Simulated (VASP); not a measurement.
# MgNiGe: structure and properties in VASP

What structure and properties does PBEsol give MgNiGe, and how near are they to the measured ones? The steps: full relaxation (PBEsol), second relaxation, density, ELF and potential (PBEsol), bands along the symmetry lines (PBEsol), density of states (PBEsol) and electric field gradients (PBEsol). The start is a cell from a database of measured crystal structures.

Program: VASP 6.6.1. Level of theory: PBEsol, spin-polarised from a ferromagnetic start; plane waves and PAW (Mg, Ni, Ge_d). Results are calculated unless marked as measured.

Experimental background.

For MgNiGe, orthorhombic TiNiSi type (induction-melted in sealed Ta tube, 300 K), “From one to three dimensions - corrugated 1D-NiGe ribbons as building block in alkaline-earth metal Ae-Ni-Ge phases. Crystal structure and chemical bonding in AeNiGe (Ae - Mg, Sr, Ba)” (2012, arxiv:1210.7613) gives, by X-ray diffraction: lattice constant a (a, Pnma setting) 6.4742 ± 0.0002 Å; lattice constant b (b, Pnma setting) 4.0716 ± 0.0001 Å; lattice constant c (c, Pnma setting) 6.9426 ± 0.0002 Å.

Most raw output is cut from this account.

## 1. Set-up

Before any relaxation, the start is as follows. The structure is orthorhombic, space group Pnma (No. 62). Conventional cell: a = 6.474 Å, b = 4.072 Å, c = 6.943 Å, α = 90.00°, β = 90.00°, γ = 90.00°. Nearest to Mg lie 4 Ni at 2.74 to 2.89 Å and 5 Ge at 2.80 to 2.84 Å. Nearest to Ni lie 4 Ge at 2.39 to 2.44 Å and 4 Mg at 2.74 to 2.89 Å. Ge has 4 Ni at 2.39 to 2.44 Å and 5 Mg at 2.80 to 2.84 Å nearest. Farther neighbours are not listed.

## 2. Full relaxation (PBEsol)

Properties are meant for the cell that this level of theory prefers, so cell and atoms are relaxed first (ISIF = 3) until forces and stress are small; EDIFFG sets the threshold. PBEsol restores the gradient expansion of exchange and is tuned for the cells of solids.

INCAR reads:

```
SYSTEM = MgNiGe
PREC = Accurate
ENCUT = 410
EDIFF = 1E-06
NELM = 100
ISMEAR = 1
SIGMA = 0.2
LREAL = .FALSE.
ALGO = Normal
GGA = PS
NBANDS = 73
ISPIN = 2
MAGMOM = 0 0 0 0 1 1 1 1 0 0 0 0
LASPH = .TRUE.
LMAXMIX = 4
LORBIT = 11
LWAVE = .FALSE.
LCHARG = .FALSE.
KPAR = 8
IBRION = 2
NSW = 60
ISIF = 3
EDIFFG = -0.01
```

POSCAR reads:

```
MgNiGe
1.0
    6.4741800000      0.0000000000      0.0000000000
    0.0000000000      4.0716100000      0.0000000000
    0.0000000000      0.0000000000      6.9426100000
Mg Ni Ge
4 4 4
Direct
    0.0019400000      0.2500000000      0.6876300000
    0.4980600000      0.7500000000      0.1876300000
    0.5019400000      0.2500000000      0.8123700000
    0.9980600000      0.7500000000      0.3123700000
    0.3460500000      0.2500000000      0.4458900000
    0.1539500000      0.7500000000      0.9458900000
    0.8460500000      0.2500000000      0.0541100000
    0.6539500000      0.7500000000      0.5541100000
    0.2104300000      0.2500000000      0.1186200000
    0.2895700000      0.7500000000      0.6186200000
    0.7104300000      0.2500000000      0.3813800000
    0.7895700000      0.7500000000      0.8813800000
```

KPOINTS reads:

```
Automatic mesh
0
Gamma
4 7 4
0 0 0
```

Potentials, in the order of the species: Mg, Ni and Ge_d (PBE family, release 64).

The run is started by

```console
mpirun -np 8 vasp_std
```

Elapsed: 11 min, on 8 MPI ranks of Intel Xeon Platinum 8259CL at 2.50GHz (Skylake/Cascade Lake), shared host; peak memory 5.3 GiB; 89 min of CPU time.

The moments of the start collapse, so the state is non-magnetic; other starts or orders were not tried. The k-mesh is coarse for a metal. The PAW data sets were made with PBE, which is usual practice but a small mismatch for other functionals. The run keeps the 8 symmetry operations of its start, so it cannot find a distortion of lower symmetry.

The steps of the relaxation:

```tsv
step	energy less that of the first step (eV)	largest force (eV/Å)	pressure (GPa)	volume (Å³)
1	0.0000	0.1100	-3.12	183.01
2	-0.0446	0.0865	1.63	175.26
3	-0.0563	0.0606	0.09	177.59
4	-0.0563	0.0591	-0.01	177.71
5	-0.0573	0.0337	-0.01	177.67
6	-0.0575	0.0284	-0.07	177.64
7	-0.0575	0.0321	-0.04	177.63
8	-0.0579	0.0248	0.00	177.52
9	-0.0581	0.0078	0.31	177.18
10	-0.0582	0.0125	0.21	177.29
11	-0.0584	0.0092	0.17	177.38
12	-0.0586	0.0086	-0.05	177.63
```

```tsv
conventional cell, symmetrised	before	after	change
a (Å)	6.474	6.410	-1.0 %
b (Å)	4.072	4.042	-0.7 %
c (Å)	6.943	6.855	-1.3 %
volume (Å³/atom)	15.25	14.80	-2.9 %
```

The atoms that moved most (Å, as changes of fractional coordinates times the final cell):

```tsv
atom	dx	dy	dz	length
Ni8	0.010	0.000	0.008	0.013
Ni6	0.010	0.000	-0.008	0.013
Ni5	-0.010	0.000	-0.008	0.013
Ni7	-0.010	0.000	0.008	0.013
Ge11	-0.010	0.000	0.004	0.011
Ge9	-0.010	0.000	-0.004	0.011
Ge10	0.010	0.000	-0.004	0.011
Ge12	0.010	0.000	0.004	0.011
```

The relaxed structure:

```cif
data_structure
_symmetry_space_group_name_H-M 'P 1'
_symmetry_Int_Tables_number 1
_cell_length_a 6.4102
_cell_length_b 4.0424
_cell_length_c 6.8550
_cell_angle_alpha 90.000
_cell_angle_beta 90.000
_cell_angle_gamma 90.000
_cell_volume 177.63
loop_
_atom_site_label
_atom_site_type_symbol
_atom_site_fract_x
_atom_site_fract_y
_atom_site_fract_z
_atom_site_occupancy
Mg1 Mg 0.00311 0.25000 0.68760 1
Mg2 Mg 0.49689 0.75000 0.18760 1
Mg3 Mg 0.50311 0.25000 0.81240 1
Mg4 Mg 0.99689 0.75000 0.31240 1
Ni5 Ni 0.34449 0.25000 0.44468 1
Ni6 Ni 0.15551 0.75000 0.94468 1
Ni7 Ni 0.84449 0.25000 0.05532 1
Ni8 Ni 0.65551 0.75000 0.55532 1
Ge9 Ge 0.20880 0.25000 0.11809 1
Ge10 Ge 0.29120 0.75000 0.61809 1
Ge11 Ge 0.70880 0.25000 0.38191 1
Ge12 Ge 0.79120 0.75000 0.88191 1
```

This step gave:

```yaml
electrons: 104
bands: 73
irreducible_k_points: 36
symmetry_operations: 8
free_energy_toten: -56.1038 eV
energy_at_zero_smearing: -56.1044 eV
fermi_energy: 6.795 eV
pressure: -0.05003 GPa
metallic: yes
scf_cycles_over_all_ionic_steps: 91
```

The spin moment in the PAW sphere vanishes on all atoms.

It ends with a largest force of 0.009 eV/Å and a pressure of -0.05 GPa. The volume lies -2.9 % from that of the database's start, which holds the thermal and zero-point expansion of its experiment.

## 3. Second relaxation

A relaxation keeps the plane waves of the cell it began with, so it is repeated from the new cell, on a basis made for it.

INCAR is that of step 2.

POSCAR reads:

```
MgNiGe
1.0
    6.4101515334      0.0000000000      0.0000000000
    0.0000000000      4.0424247051      0.0000000000
    0.0000000000      0.0000000000      6.8550232309
Mg Ni Ge
4 4 4
Direct
    0.0031147935      0.2500000000      0.6876048186
    0.4968852065      0.7500000000      0.1876048186
    0.5031147935      0.2500000000      0.8123951814
    0.9968852065      0.7500000000      0.3123951814
    0.3444857054      0.2500000000      0.4446750486
    0.1555142946      0.7500000000      0.9446750486
    0.8444857054      0.2500000000      0.0553249514
    0.6555142946      0.7500000000      0.5553249514
    0.2088010428      0.2500000000      0.1180944017
    0.2911989572      0.7500000000      0.6180944017
    0.7088010428      0.2500000000      0.3819055983
    0.7911989572      0.7500000000      0.8819055983
```

KPOINTS is that of step 2.

The run is started by

```console
mpirun -np 8 vasp_std
```

The job ended after 1.8 min (8 MPI ranks; peak memory 4.8 GiB).

Little changed from the start: no atom moved by 0.005 Å and no cell edge by 0.1 %.

This step gave:

| Quantity | Value |
| --- | --- |
| free energy (TOTEN) | -56.0928 eV |
| energy at zero smearing | -56.0934 eV |
| pressure | 0.03900 GPa |
| SCF cycles over all ionic steps | 16 |

It ends with a largest force of 0.009 eV/Å and a pressure of 0.04 GPa. The volume moved by under 0.01 %: the run met its threshold at the first step.

## 4. Density, ELF and potential (PBEsol)

A single point on the relaxed cell gives a clean self-consistent state, with density, ELF and potential written out.

INCAR, as its differences from that of step 3:

```diff
@@ -17,7 +17,5 @@
 LWAVE = .FALSE.
-LCHARG = .FALSE.
-KPAR = 8
-IBRION = 2
-NSW = 60
-ISIF = 3
-EDIFFG = -0.01
+LCHARG = .TRUE.
+ISIF = 2
+LELF = .TRUE.
+LVHAR = .TRUE.
```

POSCAR is that of step 3.

KPOINTS is that of step 3.

The run is started by

```console
mpirun -np 8 vasp_std
```

Run time: 1.8 min. Hardware: 8 MPI ranks; peak memory 1.8 GiB.

With spin, VASP writes an ELF for each channel.

This step gave:

* SCF cycles: 15
* bands: 80
* pressure: 0.1498 GPa

Valence electrons inside each PAW sphere by angular momentum. Sphere charges, by row:

```tsv
atom	s (e)	p (e)	d (e)	tot (e)
Mg1	0.17	0.154	0.034	0.359
Mg2	0.17	0.154	0.034	0.359
Mg3	0.17	0.154	0.034	0.359
Mg4	0.17	0.154	0.034	0.359
Ni5	0.482	0.503	8.434	9.419
Ni6	0.482	0.503	8.434	9.419
Ni7	0.482	0.503	8.434	9.419
Ni8	0.482	0.503	8.434	9.419
Ge9	1.128	1.3	10.06	12.49
Ge10	1.128	1.3	10.06	12.49
Ge11	1.128	1.3	10.06	12.49
Ge12	1.128	1.3	10.06	12.49
```

ELF of down spins in the ac plane at fractional y = 0.250, with atoms of Mg and Ni and Ge within 0.2 Å of it. It is the smooth field of the valence electrons, not physical close to the nuclei.

Ten even steps from '_' (0.00) to '@' (0.59), each cell a mean:
```
==****####%%@@%%++==**##++==::::::--
++++++****####++::..--####++========
====----======..______==****++++****
::::::::::--::________..====++++++--
____..::------::______..::------::__
____..====++++++--::::::::::--::____
__..==****++++****++====--======::__
..--####++========++++++**####%%**::
==**##++--::..::--==****####%%@@%%++
==++**==::______::==####**##%%%%%%++
--==++--::______::++##**----**%%##++
::--====--..__..--**%%++::--==####==
--==****++==----==####**----**%%##==
==**##%%%%##**++++**######%%%%%%##++
**########%%%%##++==**##%%%%##**==++
####**----**%%##==--==****++==----==
**%%++::--==####==::--====--..__..--
++##**----**%%##++--==++--::______::
==########%%%%%%++==++**==::______::
```
Columns run along a (6.4 Å), rows up along c (6.9 Å). Atoms in or near the plane, at fractional coordinates: Mg at (0.00, 0.69), Mg at (0.50, 0.81), Ni at (0.34, 0.44), Ni at (0.84, 0.06), Ge at (0.21, 0.12), Ge at (0.71, 0.38).

Valence density in the ac plane at fractional y = 0.250, with atoms of Mg and Ni and Ge within 0.2 Å of it. It is the smooth field of the valence electrons, not physical close to the nuclei.

Ten steps, logarithmic in the rise over the least value, from '0' (0 e/Å³) to '9' (15 e/Å³), each cell a mean:
```
111222110001124542
111111100001112221
100000000000111111
000000000000001110
000000000000000000
000001110000000000
000111111100000000
001112221111111100
001135652112222110
001247874223554210
001258985236886310
001246864237997411
001123432236886311
112222221123553211
123554211111222221
236886311001223432
237997311001247863
236886310001258985
223553210001247874
```
Columns run along a (6.4 Å), rows up along c (6.9 Å). Atoms in or near the plane, at fractional coordinates: Mg at (0.00, 0.69), Mg at (0.50, 0.81), Ni at (0.34, 0.44), Ni at (0.84, 0.06), Ge at (0.21, 0.12), Ge at (0.71, 0.38).

Electrostatic potential energy in the ac plane at fractional y = 0.250, with atoms of Mg and Ni and Ge within 0.2 Å of it. With pseudopotentials it is smooth inside the atoms' cores, unlike the true potential.

Ten even steps from '0' (-63 eV) to '9' (2 eV), each cell a mean:
```
999989998899986568
999999987678999899
999999876567999999
789999865567999987
668999876668999876
567999987789999865
567999999999999876
778999899999999987
899986468999889998
999961016997556899
999960006874113799
999973137872002699
999998789974113799
999889999997557999
997556999999889999
974113799999987779
962002699999973137
874113799999950006
997556999999961017
```
Columns run along a (6.4 Å; values clipped at the 3rd and 97th percentile), rows up along c (6.9 Å). Atoms in or near the plane, at fractional coordinates: Mg at (0.00, 0.69), Mg at (0.50, 0.81), Ni at (0.34, 0.44), Ni at (0.84, 0.06), Ge at (0.21, 0.12), Ge at (0.71, 0.38).

In this run the pressure is 0.15 GPa, small enough to go on.

## 5. Bands along the symmetry lines (PBEsol)

Levels along the symmetry lines show where the bands peak and cross; KPOINTS_OPT computes them in the converged potential.

INCAR, as its differences from that of step 4:

```diff
@@ -10,3 +10,3 @@
 GGA = PS
-NBANDS = 73
+NBANDS = 89
 ISPIN = 2
@@ -17,5 +17,3 @@
 LWAVE = .FALSE.
-LCHARG = .TRUE.
-ISIF = 2
-LELF = .TRUE.
-LVHAR = .TRUE.
+LCHARG = .FALSE.
+KPAR = 8
```

POSCAR is that of step 4.

KPOINTS is that of step 4.

KPOINTS_OPT reads:

```
Line mode
12
Line-mode
Reciprocal
  0.00000000   0.00000000   0.00000000 GAMMA
  0.00000000  -0.50000000   0.00000000 X

  0.00000000  -0.50000000   0.00000000 X
 -0.50000000  -0.50000000   0.00000000 S

 -0.50000000  -0.50000000   0.00000000 S
 -0.50000000   0.00000000   0.00000000 Y

 -0.50000000   0.00000000   0.00000000 Y
  0.00000000   0.00000000   0.00000000 GAMMA

  0.00000000   0.00000000   0.00000000 GAMMA
  0.00000000   0.00000000  -0.50000000 Z

  0.00000000   0.00000000  -0.50000000 Z
  0.00000000  -0.50000000  -0.50000000 U

  0.00000000  -0.50000000  -0.50000000 U
 -0.50000000  -0.50000000  -0.50000000 R

 -0.50000000  -0.50000000  -0.50000000 R
 -0.50000000   0.00000000  -0.50000000 T

 -0.50000000   0.00000000  -0.50000000 T
  0.00000000   0.00000000  -0.50000000 Z

 -0.50000000   0.00000000   0.00000000 Y
 -0.50000000   0.00000000  -0.50000000 T

  0.00000000  -0.50000000  -0.50000000 U
  0.00000000  -0.50000000   0.00000000 X

 -0.50000000  -0.50000000   0.00000000 S
 -0.50000000  -0.50000000  -0.50000000 R
```

The run is started by

```console
mpirun -np 8 vasp_std
```

Run time: 6.3 min. Hardware: 8 MPI ranks; peak memory 8.6 GiB; 50 min of CPU time.

Spin-orbit coupling is off here; it would split degenerate levels.

Numbers from this step:

| Quantity | Value |
| --- | --- |
| SCF cycles | 16 |
| bands | 89 |
| pressure | 0.02272 GPa |

Both spin channels agree. The electronic bands at the labelled points (eV, zero at the Fermi level; # counts the bands kept):

```tsv
point	#27	#28	#29	#30	#31	#32	#33	#34
Γ	-1.45	-0.66	0.84	0.95	1.23	1.72	2.44	2.46
0.45 of the way	-1.29	-1.07	-0.64	-0.35	-0.27	1.04	1.39	2.14
X	-1.64	-1.64	-0.94	-0.94	-0.28	-0.28	0.16	0.16
0.45 of the way	-1.50	-1.50	-1.04	-1.04	-0.30	-0.30	0.73	0.73
S	-1.14	-1.14	-1.14	-1.14	0.45	0.45	0.45	0.45
0.55 of the way	-0.73	-0.73	-0.10	-0.10	0.32	0.32	1.27	1.27
Y	-0.68	-0.68	1.13	1.13	1.90	1.90	2.09	2.09
0.55 of the way	-1.31	-0.16	0.18	1.38	1.47	1.66	1.86	2.34
Γ	-1.45	-0.66	0.84	0.95	1.23	1.72	2.44	2.46
0.45 of the way	-1.13	-0.46	0.42	0.43	1.02	1.75	1.77	2.41
Z	-0.59	-0.59	0.05	0.05	1.26	1.26	1.67	1.67
0.45 of the way	-1.30	-1.30	-0.40	-0.40	0.47	0.47	0.95	0.95
U	-1.42	-1.42	-1.21	-1.21	-0.16	-0.16	0.76	0.76
0.45 of the way	-1.13	-1.13	-0.92	-0.92	0.28	0.28	0.49	0.49
R	-0.49	-0.49	-0.49	-0.49	0.44	0.44	0.44	0.44
0.45 of the way	-0.91	-0.91	-0.87	-0.87	0.09	0.09	1.05	1.05
T	-0.45	-0.45	-0.37	-0.37	1.07	1.07	1.07	1.07
0.55 of the way	-0.51	-0.51	-0.26	-0.26	1.41	1.41	1.63	1.63
Z	-0.59	-0.59	0.05	0.05	1.26	1.26	1.67	1.67
jump to Y	-0.68	-0.68	1.13	1.13	1.90	1.90	2.09	2.09
0.45 of the way	-0.57	-0.57	0.62	0.62	1.24	1.24	1.61	1.61
T	-0.45	-0.45	-0.37	-0.37	1.07	1.07	1.07	1.07
jump to U	-1.42	-1.42	-1.21	-1.21	-0.16	-0.16	0.76	0.76
0.45 of the way	-1.46	-1.46	-1.09	-1.09	-0.11	-0.11	0.35	0.35
X	-1.64	-1.64	-0.94	-0.94	-0.28	-0.28	0.16	0.16
jump to S	-1.14	-1.14	-1.14	-1.14	0.45	0.45	0.45	0.45
```

Of the projections kept (Mg, Ni, Ge), the largest for each band there; the rest of the weight can lie on other orbitals:

```tsv
point	#27	#28	#29	#30	#31	#32	#33	#34
Γ	Ni 0.96	Ni 0.84	Ni 0.55	Ni 0.64	Ni 0.56	Ni 0.67	Ge 0.54	Ni 0.52
X	Ni 0.97	Ni 0.97	Ni 0.87	Ni 0.87	Ni 0.84	Ni 0.84	Ni 0.66	Ni 0.66
S	Ni 0.89	Ni 0.89	Ni 0.89	Ni 0.89	Ni 0.62	Ni 0.62	Ni 0.62	Ni 0.62
Y	Ni 0.76	Ni 0.76	Ni 0.63	Ni 0.63	Ni 0.49	Ni 0.49	Ni 0.55	Ni 0.55
Γ	Ni 0.96	Ni 0.84	Ni 0.55	Ni 0.64	Ni 0.56	Ni 0.67	Ge 0.54	Ni 0.52
Z	Ni 0.75	Ni 0.75	Ni 0.66	Ni 0.66	Ni 0.54	Ni 0.54	Ni 0.52	Ni 0.52
```

There is no gap at this level.

## 6. Density of states (PBEsol)

A density of states needs more k-points than a total energy; ISMEAR = -5 takes tetrahedra, and LORBIT projects the states on the PAW spheres. The mesh is finer than in the run before.

INCAR, as its differences from that of step 5:

```diff
@@ -5,3 +5,3 @@
 NELM = 100
-ISMEAR = 1
+ISMEAR = -5
 SIGMA = 0.2
@@ -19 +19,2 @@
 KPAR = 8
+NEDOS = 2001
```

POSCAR is that of step 5.

KPOINTS reads:

```
Automatic mesh
0
Gamma
6 10 6
0 0 0
```

The run is started by

```console
mpirun -np 8 vasp_std
```

Wall time 4.8 min (8 MPI ranks); peak memory 11 GiB.

With tetrahedra the forces and stress of a metal are not exact derivatives of the energy.

Numbers from this step:

```yaml
irreducible_k_points: 96
free_energy_toten: -56.0948 eV
fermi_energy: 6.788 eV
pressure: 0.01346 GPa
dos_at_the_fermi_level: 4.865 states/eV/cell
```

(Part 1 of 2 ends here.)

[Lines on the potential files, build, host, timing and source positions are cut from VASP's logs without a mark.]

[Logs are printed without paths, hosts, clocks, repeated set-up lines and the standing remarks that a program may print on its own settings, such as how far it seeks lower states.]

[Hosts, paths, dates, database ids (printed as entryN), source tags and the programs' standing remarks are cut or masked in the printed files.]

[A measured line is paired with the nearest computed mode of its activity, which favours agreement.]

[In band tables of VASP the shares of atoms and orbitals are scaled to a sum of 1 inside the atoms' spheres.]
